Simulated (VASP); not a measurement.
# C (Fd-3m) in VASP: settings compared

Aim: see how the results for C move with the level of theory and the settings. Levels: PBE, PBE+D3(BJ). Tasks: G0W0 quasiparticle levels, equation of state.

Program: VASP 6.6.1. These are calculated values, not measurements. Logs are shortened: lines on timing, memory, paths and dates and some standing lists are left out, and cuts for length are marked.

**What was measured.**

From “Equation of state of cubic boron nitride at high pressures and temperatures”, 2007, arxiv:cond-mat/0702656, for a bulk crystal of C: bulk modulus 442 ± 5 GPa.

How close the calculation comes is told below.

**1. The structure**

Symmetry: Fd-3m, No. 227, cubic system. The conventional cell has a = 3.567 Å, b = 3.567 Å, c = 3.567 Å, α = 90.00°, β = 90.00°, γ = 90.00°. C (site symmetry -43m) is surrounded by 4 C at 1.54 Å.

This isn't the form of C at room conditions, which is graphite.

**2. G0W0 quasiparticle levels, PBE**

POSCAR reads:

```
C
1.0
    0.0000000000      1.7833700000      1.7833700000
    1.7833700000      0.0000000000      1.7833700000
    1.7833700000      1.7833700000      0.0000000000
C
2
Direct
    0.7500000000      0.7500000000      0.7500000000
    0.5000000000      0.5000000000      0.5000000000
```

INCAR.step1 reads:

```
PREC = Accurate
ENCUT = 450
EDIFF = 1E-8
ISMEAR = 0
SIGMA = 0.01
LREAL = F
LASPH = T
NELM = 100
ALGO = Normal
LWAVE = T
LCHARG = F
GGA = PE
```

INCAR.step2 reads:

```
PREC = Accurate
ENCUT = 450
EDIFF = 1E-8
ISMEAR = 0
SIGMA = 0.01
LREAL = F
LASPH = T
NELM = 1
ALGO = Exact
LWAVE = T
LCHARG = F
GGA = PE
NBANDS = 72
LOPTICS = T
ISTART = 1
```

INCAR.step3 reads:

```
PREC = Accurate
ENCUT = 450
EDIFF = 1E-8
ISMEAR = 0
SIGMA = 0.01
LREAL = F
LASPH = T
ALGO = EVGW0
LWAVE = F
LCHARG = F
GGA = PE
NELMGW = 1
NBANDS = 72
ENCUTGW = 100
NOMEGA = 48
PRECFOCK = Fast
ISTART = 1
NBANDSGW = 12
```

KPOINTS reads:

```
Automatic mesh
0
Gamma
  3 3 3
```

Potentials or basis: VASP PAW PBE potentials, release 64 (C_GW).

Started as:

```console
$ cat potpaw_PBE.64/C_GW/POTCAR > POTCAR
$ cp INCAR.step1 INCAR
$ mpirun -np 1 vasp_std > vasp.out
$ cp INCAR.step2 INCAR
$ mpirun -np 1 vasp_std > vasp.out
$ cp INCAR.step3 INCAR
$ mpirun -np 1 vasp_std > vasp.out
```

OUTCAR:

```text
PREC = Accurate
   ENCUT = 450
   EDIFF = 1E-8
   ISMEAR = 0
   LREAL = F
   LASPH = T
   GGA = PE
   NELMGW = 1
   ENCUTGW = 100
   PRECFOCK = Fast
   ISTART = 1

 Found      4 irreducible k-points:

 Following reciprocal coordinates:
            Coordinates               Weight
  0.000000  0.000000  0.000000      1.000000
  0.333333  0.000000  0.000000      8.000000
  0.333333  0.333333  0.000000      6.000000
 -0.333333  0.333333  0.000000     12.000000
   k-points           NKPTS =      4   k-points in BZ     NKDIM =     27   number of bands    NBANDS=     72
   number of dos      NEDOS =    301   number of ions     NIONS =      2
   total plane-waves  NPLWV =   5832
   dimension x,y,z NGX =    18 NGY =   18 NGZ =   18
   dimension x,y,z NGXF=    36 NGYF=   36 NGZF=   36
   ions per type =               2
   NGX,Y,Z   is equivalent  to a cutoff of  11.86, 11.86, 11.86 a.u.
   NGXF,Y,Z  is equivalent  to a cutoff of  23.73, 23.73, 23.73 a.u.
 SYSTEM =  unknown system
   PREC   = accura    normal or accurate (medium, high low for compatibility)
   ISTART =      1    job   : 0-new  1-cont  2-samecut
   ICHARG =      0    charge: 1-file 2-atom 10-const
   ISPIN  =      1    spin polarized calculation?
   LNONCOLLINEAR =      F non collinear calculations
   LSORBIT =      F    spin-orbit coupling
   LASPH  =      T    aspherical Exc in radial PAW
   ENCUT  =  450.0 eV  33.07 Ry    5.75 a.u.   4.36  4.36  4.36*2*pi/ulx,y,z
   NELM   =     60;   NELMIN=  2; NELMDL=  0     # of ELM steps
   EDIFF  = 0.1E-07   stopping-criterion for ELM
   LREAL  =      F    real-space projection
   EDIFFG = 0.1E-06   stopping-criterion for IOM
   NSW    =      0    number of steps for IOM
   IBRION =     -1    ionic relax: 0-MD 1-quasi-New 2-CG
   NFREE  =      0    steps in history (QN), initial steepest desc. (CG)
   ISIF   =      0    stress and relaxation
   ISYM   =      3    0-nonsym 1-usesym 2-fastsym
   POTIM  = 0.5000    time-step for ionic-motion
   TEBEG  =    0.0;   TEEND  =   0.0 temperature during run
   PSTRESS=    0.0 pullay stress
   NELECT =       8.0000    total number of electrons
   NUPDOWN=      -1.0000    fix difference up-down
   EMIN   =  10.00;   EMAX   =-10.00  energy-range for DOS
   EFERMI =   0.00;   METHOD = LEGACY
   ISMEAR =     0;   SIGMA  =   0.01  broadening in eV -4-tet -1-fermi 0-gaus
   EFERMI_NEDOS =   21; number of points for ismear=-14 and -15
   IALGO  =     38    algorithm
   IMIX   =      4    mixing-type and parameters
     AMIX     =   0.40;   BMIX     =  1.00
     AMIX_MAG =   1.60;   BMIX_MAG =  1.00
  volume/ion in A,a.u.               =       5.67        38.28
  Fermi-wavevector in a.u.,A,eV,Ry     =   1.457203  2.753714 28.891161  2.123440
  Thomas-Fermi vector in A             =   2.574032
   LORBIT       =      0    0 simple, 1 ext, 2 COOP (PROOUT), +10 PAW based schemes
   GGA     = PE    functional components
   LHFCALC =     T    Hartree Fock is set to
   PRECFOCK=fast      Normal, Fast or Accurate (Low or Medium for compatibility)
   ENCUT4O =  -1.0   cutoff for four orbital integrals eV
   NKREDX  =     1    reduce k-point grid by
   NKREDY  =     1    reduce k-point grid by
   NKREDZ  =     1    reduce k-point grid by
   AEXX    =    1.0000 exact exchange contribution
   HFSCREEN=    0.0000 screening length (either q_TF or 0.3 A-1)
   HFSCREENC=   0.0000 screening length for correlation (either q_TF or 0.3 A-1)
   ENCUTFOCK=  -1.0 apply spherical cutoff to Coloumb kernel
   IVDW    =     0    specifies the selected vdW correction
   LEPSILON=     F    determine dielectric tensor
   LRPA    =     F    only Hartree local field effects (RPA)
   LRPAFORCE           =     F    calculate RPA forces
   ENCUTGW             = 100.0    cutoff for response function in eV
   ENCUTGWSOFT         =  80.0    soft cutoff for Coulomb kernel in GW response function in eV
   ENCUTLF             =  -1.0    cutoff for local field effects
   NELMGW              =     1    number of iterations in solving QP/BSE equation
   NELMHF              =     1    number of iterations in the inner HF iteration
   NKREDLFX            =     1    NKREDLFY  =   1   NKREDLFZ  =   1
 non-spin polarized calculation
 Gauss-broadening in eV      SIGMA  =   0.01
  energy-cutoff  :      450.00
  volume of cell :       11.34
 maximum number of plane-waves:       259
 NGX is ok and might be reduce to    18
  NGX = 10; NGY = 10; NGZ = 10
   NGX =  9   NGY =  9   NGZ =  9
 maximum number of plane-waves:        28
 NGX is ok and might be reduce to    10

 QP shifts <psi_nk| G(iteration)W_0 |psi_nk>: iteration 1
 for sc-GW calculations column KS-energies equals QP-energies in previous step
 and V_xc(KS)=  KS-energies - (<T + V_ion + V_H > + <T+V_H+V_ion>^1  + <V_x>^1)

 k-point   1 :       0.0000    0.0000    0.0000
  band No.  KS-energies  QP-energies   sigma(KS)   V_xc(KS)     V^pw_x(r,r')   Z            occupation Imag(sigma)

      1     -11.6473     -13.0574     -16.6452     -14.7556     -25.3472       0.7462       2.0000       1.4393
      2       9.8679       9.5625     -17.1887     -16.8171     -19.9899       0.8219       2.0000       0.1053
      3       9.8679       9.5625     -17.1887     -16.8171     -19.9899       0.8219       2.0000       0.1053
      4       9.8679       9.5625     -17.1887     -16.8171     -19.9899       0.8219       2.0000       0.1053
      5      15.4341      16.5618     -14.1241     -15.5106      -8.7983       0.8133       0.0000      -0.1183
      6      15.4341      16.5618     -14.1241     -15.5106      -8.7983       0.8133       0.0000      -0.1183
      7      15.4341      16.5618     -14.1241     -15.5106      -8.7983       0.8133       0.0000      -0.1183
      8      23.1878      24.2826     -14.9615     -16.3713      -7.5094       0.7765       0.0000      -0.3057
      9      29.1228      29.2666     -11.6007     -11.7768      -4.2105       0.8162       0.0000      -0.4696
     10      36.3294      37.2454     -12.7497     -13.8641      -5.7988       0.8220       0.0000      -0.5373
     11      36.3294      37.2454     -12.7497     -13.8641      -5.7988       0.8220       0.0000      -0.5373
     12      37.3230      37.6107     -11.0779     -11.4342      -3.1747       0.8076       0.0000      -0.9700

 k-point   2 :       0.3333    0.0000    0.0000
  band No.  KS-energies  QP-energies   sigma(KS)   V_xc(KS)     V^pw_x(r,r')   Z            occupation Imag(sigma)

      1      -8.6289      -9.9476     -16.7423     -15.0095     -24.6269       0.7610       2.0000       1.0661
      2       0.4696      -0.4528     -16.5269     -15.3535     -21.4005       0.7862       2.0000       0.2736
      3       7.5428       7.0964     -17.0007     -16.4522     -20.2433       0.8138       2.0000       0.1281
      4       7.5428       7.0964     -17.0007     -16.4522     -20.2433       0.8138       2.0000       0.1281
      5      18.1214      19.3189     -13.9724     -15.4507      -8.1198       0.8100       0.0000      -0.1494
      6      18.1214      19.3189     -13.9724     -15.4507      -8.1198       0.8100       0.0000      -0.1494
      7      18.4168      19.3680     -14.4609     -15.6419      -8.5146       0.8054       0.0000      -0.1570
      8      25.1074      26.2479     -13.5125     -14.9668      -5.9266       0.7842       0.0000      -0.3513
      9      30.7909      31.3378     -12.2474     -12.9350      -4.4913       0.7953       0.0000      -0.5420
     10      33.0309      33.7618     -12.1751     -13.0677      -5.0454       0.8189       0.0000      -0.5484
     11      33.0309      33.7618     -12.1751     -13.0677      -5.0454       0.8189       0.0000      -0.5484
     12      35.1274      35.8448     -12.3938     -13.3115      -3.9894       0.7818       0.0000      -0.7759

 k-point   3 :       0.3333    0.3333    0.0000
  band No.  KS-energies  QP-energies   sigma(KS)   V_xc(KS)     V^pw_x(r,r')   Z            occupation Imag(sigma)

      1      -7.6236      -8.9243     -16.7529     -15.0716     -24.3425       0.7736       2.0000       0.9868
      2       2.6743       1.8461     -17.2573     -16.2088     -21.8302       0.7899       2.0000       0.2187
      3       4.5424       3.8840     -16.6826     -15.8618     -20.5574       0.8022       2.0000       0.1642
      4       4.5424       3.8840     -16.6826     -15.8618     -20.5574       0.8022       2.0000       0.1642
      5      13.9803      14.6298     -13.3848     -14.1743      -8.1934       0.8227       0.0000      -0.1152
      6      17.5557      18.0965     -12.4630     -13.1240      -6.5909       0.8182       0.0000      -0.1493
      7      23.9194      25.4916     -14.6174     -16.6162      -7.4123       0.7866       0.0000      -0.2946
      8      23.9194      25.4916     -14.6174     -16.6162      -7.4123       0.7866       0.0000      -0.2946
      9      31.1641      32.3292     -14.0538     -15.5517      -5.9042       0.7778       0.0000      -0.6140
     10      33.0659      33.9976     -12.8159     -14.0015      -4.4506       0.7859       0.0000      -0.6546
     11      41.5289      42.5315     -12.6809     -13.8928      -5.1706       0.8273       0.0000      -1.0020
     12      44.4728      45.0768     -11.7508     -12.5072      -3.1983       0.7985       0.0000      -1.2765

 k-point   4 :      -0.3333    0.3333    0.0000
  band No.  KS-energies  QP-energies   sigma(KS)   V_xc(KS)     V^pw_x(r,r')   Z            occupation Imag(sigma)

      1      -4.2127      -5.3934     -17.1749     -15.6623     -23.8906       0.7806       2.0000       0.6559
      2      -1.0910      -2.1197     -16.9859     -15.6693     -22.6185       0.7813       2.0000       0.3885
      3       0.4601      -0.4609     -15.8928     -14.7311     -20.4133       0.7928       2.0000       0.2530
      4       5.1713       4.5442     -16.7945     -16.0176     -20.5476       0.8073       2.0000       0.1536
      5      16.1747      16.8387     -13.0226     -13.8331      -7.4417       0.8192       0.0000      -0.1331
      6      22.7827      24.2859     -14.3556     -16.2645      -7.3004       0.7874       0.0000      -0.2677
      7      23.3949      24.7109     -14.1309     -15.8044      -6.9698       0.7863       0.0000      -0.2801
      8      24.8609      26.2608     -14.4723     -16.2715      -6.8366       0.7781       0.0000      -0.3534
      9      26.7823      27.5564     -12.8163     -13.7675      -6.2290       0.8139       0.0000      -0.2845
     10      33.5173      34.2023     -12.0927     -12.9221      -5.2095       0.8259       0.0000      -0.5214
     11      34.6985      35.9523     -13.5476     -15.1757      -4.6899       0.7701       0.0000      -0.7932
     12      43.6201      44.0540     -11.4872     -12.0205      -3.2034       0.8135       0.0000      -1.2308
```

It took 4.7 s on 1 thread of AMD EPYC 9R45 (Zen 5), shared host; peak memory 0.08 GiB.

These settings aren't checked as converged: the numbers below hold their error.

What came out:

```yaml
Band_gap_on_the_k_mesh_mean-field_level: 4.11 eV, indirect (least direct gap 5.57 eV)
Quasiparticle_gap: 5.07 eV
Least_direct_quasiparticle_gap: 7.00 eV
```

Caveat: the k mesh is coarse (spacing up to 1.02 Å⁻¹), so the values aren't converged; the cutoff is under 1.25 times the usual one of these potentials, so pressure, stress and relaxed cells hold a basis-set (Pulay) error; bands, screening cutoff and mesh are small and nothing is extrapolated, so the quasiparticle values aren't converged; an odd mesh through Γ misses points on the zone boundary, where band edges often lie.

[end of part 1 of 2]
